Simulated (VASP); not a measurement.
# CrAgO2 (R-3m) in VASP: relaxation of the atoms with PBEsol+U

Aim: the relaxation of the atoms of CrAgO2 with PBEsol+U.

Everything below comes from runs of VASP 6.6.1. Logs are shortened: lines on timing, memory, paths and dates and some standing lists are left out, and cuts for length are marked.

### Step 1. The cell of the first run

The structure is trigonal, space group R-3m (No. 166). The conventional cell has a = 3.001 Å, b = 3.001 Å, c = 18.443 Å, α = 90.00°, β = 90.00°, γ = 120.00°. Cr (site symmetry -3m) has 6 O at 2.00 Å within 2.6 Å. Within 2.8 Å of Ag (site symmetry -3m) lie 2 O at 2.08 Å. Within 2.7 Å of O (site symmetry 3m) lie 3 Cr at 2.00 Å and 1 Ag at 2.08 Å and 3 O at 2.63 Å.

### Step 2. Relaxation of the atoms, PBEsol+U, collinear spin, ferromagnetic start (strain zz of +0.005)

INCAR

```
  PREC = Accurate
  ENCUT = 520
  EDIFF = 1E-7
  ISMEAR = 0
  SIGMA = 0.01
  LREAL = F
  LASPH = T
  NELM = 150
  ALGO = Normal
  ISIF = 2
  LWAVE = F
  LCHARG = F
  ISPIN = 2
  MAGMOM = 2.74 0 0 0
  LORBIT = 11
  LMAXMIX = 4
  LDAU = T
  LDAUTYPE = 2
  LDAUL = 2 -1 -1
  LDAUU = 3.7 0 0
  LDAUJ = 0 0 0
  LDAUPRINT = 1
  GGA = PS
  IBRION = 2
  NSW = 50
  EDIFFG = -0.002
  KPAR = 4
```

KPOINTS

```
Automatic mesh
0
Gamma
  9 9 9
```

POSCAR

```
CrAgO2
1.0
    1.5003693385      0.8662384762      6.1477358190
   -1.5003693385      0.8662384762      6.1477358190
    0.0000000000     -1.7324774482      6.1477357485
Cr Ag O
1 1 2
Direct
    0.5000000000      0.5000000000      0.5000000000
    1.0000000000      0.0000000000      0.0000000000
    0.1128839700      0.1128839700      0.1128839700
    0.8871160300      0.8871160300      0.8871160300
```

Potentials or basis: VASP PAW PBE potentials, release 64 (Cr_pv, Ag, O).

On the command line:

```
> cat potpaw_PBE.64/Cr_pv/POTCAR potpaw_PBE.64/Ag/POTCAR potpaw_PBE.64/O/POTCAR > POTCAR
> mpirun -np 4 vasp_std > vasp.out
```

OUTCAR:

```text
PREC = Accurate
   ENCUT = 520
   EDIFF = 1E-7
   ISMEAR = 0
   LREAL = F
   LASPH = T
   NELM = 150
   ISIF = 2
   ISPIN = 2
   LORBIT = 11
   GGA = PS
   IBRION = 2
   NSW = 50
   EDIFFG = -0.002

 ion  position               nearest neighbor table
   1  0.500  0.500  0.500-   3 2.00   3 2.00   4 2.00   4 2.00   3 2.00   4 2.00
   2  0.000  0.000  0.000-   3 2.08   4 2.08
   3  0.113  0.113  0.113-   1 2.00   1 2.00   1 2.00   2 2.08
   4  0.887  0.887  0.887-   1 2.00   1 2.00   1 2.00   2 2.08

  LATTYP: Found a trigonal (rhomboedric) cell.
 ALAT       =     6.3871850568
 COS(alpha) =     0.8896411013

  Lattice vectors:

 A1 = (   1.5003693385,   0.8662384762,   6.1477358190)
 A2 = (  -1.5003693385,   0.8662384762,   6.1477358190)
 A3 = (   0.0000000000,  -1.7324774482,   6.1477357485)

Analysis of symmetry for initial positions (statically):
=====================================================================
 Subroutine PRICEL returns:
 Original cell was already a primitive cell.

 Routine SETGRP: Setting up the symmetry group for a
 trigonal (rhombohedral) supercell.

 Subroutine GETGRP returns: Found 12 space group operations
 (whereof 12 operations were pure point group operations)
 out of a pool of 12 trial point group operations.

The static configuration has the point symmetry D_3d.

Analysis of symmetry for dynamics (positions and initial velocities):
=====================================================================
 Subroutine PRICEL returns:
 Original cell was already a primitive cell.

 Routine SETGRP: Setting up the symmetry group for a
 trigonal (rhombohedral) supercell.

 Subroutine GETGRP returns: Found 12 space group operations
 (whereof 12 operations were pure point group operations)
 out of a pool of 12 trial point group operations.

The dynamic configuration has the point symmetry D_3d.

Analysis of structural, dynamic, and magnetic symmetry:
=====================================================================
 Subroutine PRICEL returns:
 Original cell was already a primitive cell.

 Routine SETGRP: Setting up the symmetry group for a
 trigonal (rhombohedral) supercell.

 Subroutine GETGRP returns: Found 12 space group operations
 (whereof 12 operations were pure point group operations)
 out of a pool of 12 trial point group operations.

The overall configuration has the point symmetry D_3d.

 Subroutine INISYM returns: Found 12 space group operations
 (whereof 12 operations are pure point group operations),
 and found     1 'primitive' translations

----------------------------------------------------------------------------------------

                                     Primitive cell

  volume of cell :      47.9405

  direct lattice vectors                    reciprocal lattice vectors
     1.500369339  0.866238476  6.147735819     0.333251278  0.192402714  0.054220509
    -1.500369339  0.866238476  6.147735819    -0.333251278  0.192402714  0.054220509
     0.000000000 -1.732477448  6.147735748     0.000000000 -0.384805432  0.054220494

  length of vectors
     6.387185057  6.387185057  6.387185056     0.388606591  0.388606591  0.388606591

  position of ions in fractional coordinates (direct lattice)
     0.500000000  0.500000000  0.500000000
     0.000000000  0.000000000  0.000000000
     0.112883970  0.112883970  0.112883970
     0.887116030  0.887116030  0.887116030

  ion indices of the primitive-cell ions
   primitive index   ion index
                 1           1
                 2           2
[... 74 lines left out ...]
   EDIFF  = 0.1E-06   stopping-criterion for ELM
   LREAL  =      F    real-space projection
   EDIFFG = -.2E-02   stopping-criterion for IOM
   NSW    =     50    number of steps for IOM
   IBRION =      2    ionic relax: 0-MD 1-quasi-New 2-CG
   NFREE  =      1    steps in history (QN), initial steepest desc. (CG)
   ISIF   =      2    stress and relaxation
   ISYM   =      2    0-nonsym 1-usesym 2-fastsym
   POTIM  = 0.5000    time-step for ionic-motion
   TEBEG  =    0.0;   TEEND  =   0.0 temperature during run
   PSTRESS=    0.0 pullay stress
   NELECT =      35.0000    total number of electrons
   NUPDOWN=      -1.0000    fix difference up-down
   EMIN   =  10.00;   EMAX   =-10.00  energy-range for DOS
   EFERMI =   0.00;   METHOD = LEGACY
   ISMEAR =     0;   SIGMA  =   0.01  broadening in eV -4-tet -1-fermi 0-gaus
   EFERMI_NEDOS =   21; number of points for ismear=-14 and -15
   IALGO  =     38    algorithm
   IMIX   =      4    mixing-type and parameters
     AMIX     =   0.40;   BMIX     =  1.00
     AMIX_MAG =   1.60;   BMIX_MAG =  1.00
  volume/ion in A,a.u.               =      11.99        80.88
  Fermi-wavevector in a.u.,A,eV,Ry     =   1.474111  2.785665 29.565495  2.173003
  Thomas-Fermi vector in A             =   2.588922
   LORBIT       =     11    0 simple, 1 ext, 2 COOP (PROOUT), +10 PAW based schemes
 LDA+U is selected, type is set to LDAUTYPE =  2
   angular momentum for each species LDAUL =     2   -1   -1
   U (eV)           for each species LDAUU =   3.7  0.0  0.0
   J (eV)           for each species LDAUJ =   0.0  0.0  0.0
   GGA     = PS    functional components
   LHFCALC =     F    Hartree Fock is set to
   AEXX    =    0.0000 exact exchange contribution
   IVDW    =     0    specifies the selected vdW correction
   LEPSILON=     F    determine dielectric tensor
   LRPA    =     F    only Hartree local field effects (RPA)
 conjugate gradient relaxation of ions
 spin polarized calculation
 Gauss-broadening in eV      SIGMA  =   0.01
  energy-cutoff  :      520.00
  volume of cell :       47.94
 maximum number of plane-waves:      1321
   NGX = 23   NGY = 23   NGZ = 23

--------------------------------------- Ionic step        1  -------------------------------------------

 number of electron      34.9999990 magnetization       2.9999622

 Free energy of the ion-electron system (eV)
  ---------------------------------------------------
  ext. energy  EPLUGINS =         0.00000000
  ---------------------------------------------------
  free energy    TOTEN  =       -27.20563215 eV

  energy without entropy =      -27.20563215  energy(sigma->0) =      -27.20563215

------------------------ aborting loop because EDIFF is reached ----------------------------------------

  FORCE on cell =-STRESS in cart. coord.  units (eV):
  Direction    XX          YY          ZZ          XY          YZ          ZX
  --------------------------------------------------------------------------------------
  -------------------------------------------------------------------------------------
  Total        0.3300862      0.3300862     -0.2437303     -0.0000000      0.0000000      0.0000000
  in kB       11.0315300     11.0315300     -8.1455026     -0.0000000      0.0000005      0.0000000
  external PRESSURE =       4.6391858 kB  Pullay stress =       0.0000000 kB
[... 57 lines left out ...]
  FREE ENERGIE OF THE ION-ELECTRON SYSTEM (eV)
  ---------------------------------------------------
  free  energy   TOTEN  =       -27.2075670418 eV

  energy  without entropy=      -27.2075670418  energy(sigma->0) =      -27.20756704

atom =   1  type =  1  l = 2

 onsite density matrix

spin component  1

  0.7136 -0.0000 -0.0000  0.3047  0.0000
 -0.0000  0.5553 -0.0000 -0.0000  0.3047
 -0.0000 -0.0000  0.9441 -0.0000  0.0000
  0.3047 -0.0000 -0.0000  0.5553  0.0000
  0.0000  0.3047  0.0000  0.0000  0.7136

spin component  2

  0.1202  0.0000  0.0000 -0.0813  0.0000
  0.0000  0.1448  0.0000 -0.0000 -0.0813
  0.0000  0.0000  0.0398 -0.0000 -0.0000
 -0.0813 -0.0000 -0.0000  0.1448 -0.0000
  0.0000 -0.0813 -0.0000 -0.0000  0.1202

 occupancies and eigenvectors

  o =  0.0398  v =  0.0000  0.0000  0.0000  0.0000  0.0000  0.0000 -0.0000  1.0000 -0.0000 -0.0000      0.0000  0.0000  0.0000  0.0000  0.0000  0.0000  0.0000  0.0000  0.0000  0.0000
  o =  0.0503  v =  0.0000  0.0000  0.0000  0.0000  0.0000  0.0000 -0.6521 -0.0000 -0.0000 -0.7582      0.0000  0.0000  0.0000  0.0000  0.0000  0.0000  0.0000  0.0000  0.0000  0.0000
  o =  0.0503  v =  0.0000  0.0000  0.0000  0.0000  0.0000 -0.7582  0.0000  0.0000 -0.6521  0.0000      0.0000  0.0000  0.0000  0.0000  0.0000  0.0000  0.0000  0.0000  0.0000  0.0000
  o =  0.2147  v =  0.0000  0.0000  0.0000  0.0000  0.0000 -0.6521  0.0000 -0.0000  0.7582 -0.0000      0.0000  0.0000  0.0000  0.0000  0.0000  0.0000  0.0000  0.0000  0.0000  0.0000
  o =  0.2147  v =  0.0000  0.0000  0.0000  0.0000  0.0000  0.0000 -0.7582 -0.0000  0.0000  0.6521      0.0000  0.0000  0.0000  0.0000  0.0000  0.0000  0.0000  0.0000  0.0000  0.0000
  o =  0.3196  v =  0.6118  0.0000  0.0000 -0.7910 -0.0000  0.0000  0.0000  0.0000  0.0000  0.0000      0.0000  0.0000  0.0000  0.0000  0.0000  0.0000  0.0000  0.0000  0.0000  0.0000
  o =  0.3196  v =  0.0000 -0.7910 -0.0000  0.0000  0.6118  0.0000  0.0000  0.0000  0.0000  0.0000      0.0000  0.0000  0.0000  0.0000  0.0000  0.0000  0.0000  0.0000  0.0000  0.0000
  o =  0.9441  v =  0.0000  0.0000 -1.0000  0.0000  0.0000  0.0000  0.0000  0.0000  0.0000  0.0000      0.0000  0.0000  0.0000  0.0000  0.0000  0.0000  0.0000  0.0000  0.0000  0.0000
  o =  0.9492  v =  0.0000 -0.6118 -0.0000  0.0000 -0.7910  0.0000  0.0000  0.0000  0.0000  0.0000      0.0000  0.0000  0.0000  0.0000  0.0000  0.0000  0.0000  0.0000  0.0000  0.0000
  o =  0.9492  v = -0.7910  0.0000  0.0000 -0.6118 -0.0000  0.0000  0.0000  0.0000  0.0000  0.0000      0.0000  0.0000  0.0000  0.0000  0.0000  0.0000  0.0000  0.0000  0.0000  0.0000

--------------------------------------- Ionic step        3  -------------------------------------------

 number of electron      34.9999992 magnetization       2.9999997

 Free energy of the ion-electron system (eV)
  ---------------------------------------------------
  ext. energy  EPLUGINS =         0.00000000
  ---------------------------------------------------
  free energy    TOTEN  =       -27.20759807 eV

  energy without entropy =      -27.20759807  energy(sigma->0) =      -27.20759807

 E-fermi :   5.7956     XC(G=0): -11.8871

 val. band max:        5.6999152448   @ k =  -0.3333   0.4444   0.1111
 cond. band min:       7.4084782705   @ k =   0.0000   0.0000   0.0000
 fundamental gap:      1.7085630257
 Fermi energy:         5.7956161078

 spin component 1

 k-point     1 :       0.0000    0.0000    0.0000
  band No.  band energies     occupation
      1     -37.9794      1.00000
      2     -37.9422      1.00000
      3     -37.9422      1.00000
      4     -13.2921      1.00000
      5     -11.7165      1.00000
      6      -1.7235      1.00000
[... 1226 lines left out ...]
  FREE ENERGIE OF THE ION-ELECTRON SYSTEM (eV)
  ---------------------------------------------------
  free  energy   TOTEN  =       -27.2075980710 eV

  energy  without entropy=      -27.2075980710  energy(sigma->0) =      -27.20759807

 reached required accuracy - stopping structural energy minimisation

 total charge

# of ion       s       p       d       tot
------------------------------------------
    1        0.300   6.353   4.020  10.674
    2        0.399   0.273   9.171   9.842
    3        1.549   3.468   0.000   5.017
    4        1.549   3.468   0.000   5.017
--------------------------------------------------
tot          3.797  13.563  13.191  30.551

 magnetization (x)

# of ion       s       p       d       tot
------------------------------------------
    1        0.026   0.029   2.906   2.961
    2        0.015   0.006  -0.001   0.021
    3       -0.003  -0.041   0.000  -0.044
    4       -0.003  -0.041   0.000  -0.044
--------------------------------------------------
tot          0.035  -0.046   2.905   2.894
```

It took 3.4 min on 4 MPI ranks of Intel Xeon Platinum 8488C (Sapphire Rapids), shared host; peak memory 0.53 GiB.

Results:

| Item | Value |
| --- | --- |
| Free energy | -27.2076 eV |
| Energy gained by relaxing | 0.5 meV/atom |
| Ionic steps | 3 |
| Pressure after relaxing | 0.2 GPa |
| Band gap on the k mesh | 1.71 eV (least direct gap 2.48 eV) |
| Net moment | 3.00 μB per cell |
| Site moments | Cr +2.96; Ag +0.02; O -0.04 μB |
| Valence electrons inside the program's atomic spheres | Cr 10.67; Ag 9.84; O 5.02 |

Stress tensor (GPa, compression positive):
```
 0.56  0.00  0.00
 0.00  0.56  0.00
 0.00  0.00 -0.65
```

The path:
| step | energy change (eV) | largest force (eV/Å) | pressure (GPa) |
| --- | --- | --- | --- |
| 1 | 0.0000 | 0.2139 | 0.46 |
| 2 | -0.0019 | 0.0270 | 0.12 |
| 3 | -0.0020 | 0.0011 | 0.15 |

Final structure:
```
Cr Ag O
1.0
     1.50037    0.86624    6.14774
    -1.50037    0.86624    6.14774
     0.00000   -1.73248    6.14774
Cr Ag O
1 1 2
Direct
  0.50000 0.50000 0.50000
  0.00000 0.00000 0.00000
  0.11239 0.11239 0.11239
  0.88761 0.88761 0.88761
```

Eigenvalues of the final occupation matrices:
```csv
site,spin,trace,eigenvalues
site 1 d,1,3.48,0.32 0.32 0.94 0.95 0.95
site 1 d,2,0.57,0.04 0.05 0.05 0.21 0.21
```

Caveat: the cell differs from its parent crystal (strain zz of +0.005); the PAW data sets were made with another functional, which shifts forces and pressure a little; a cell with one magnetic atom can't hold antiferromagnetic order, which such compounds often take.
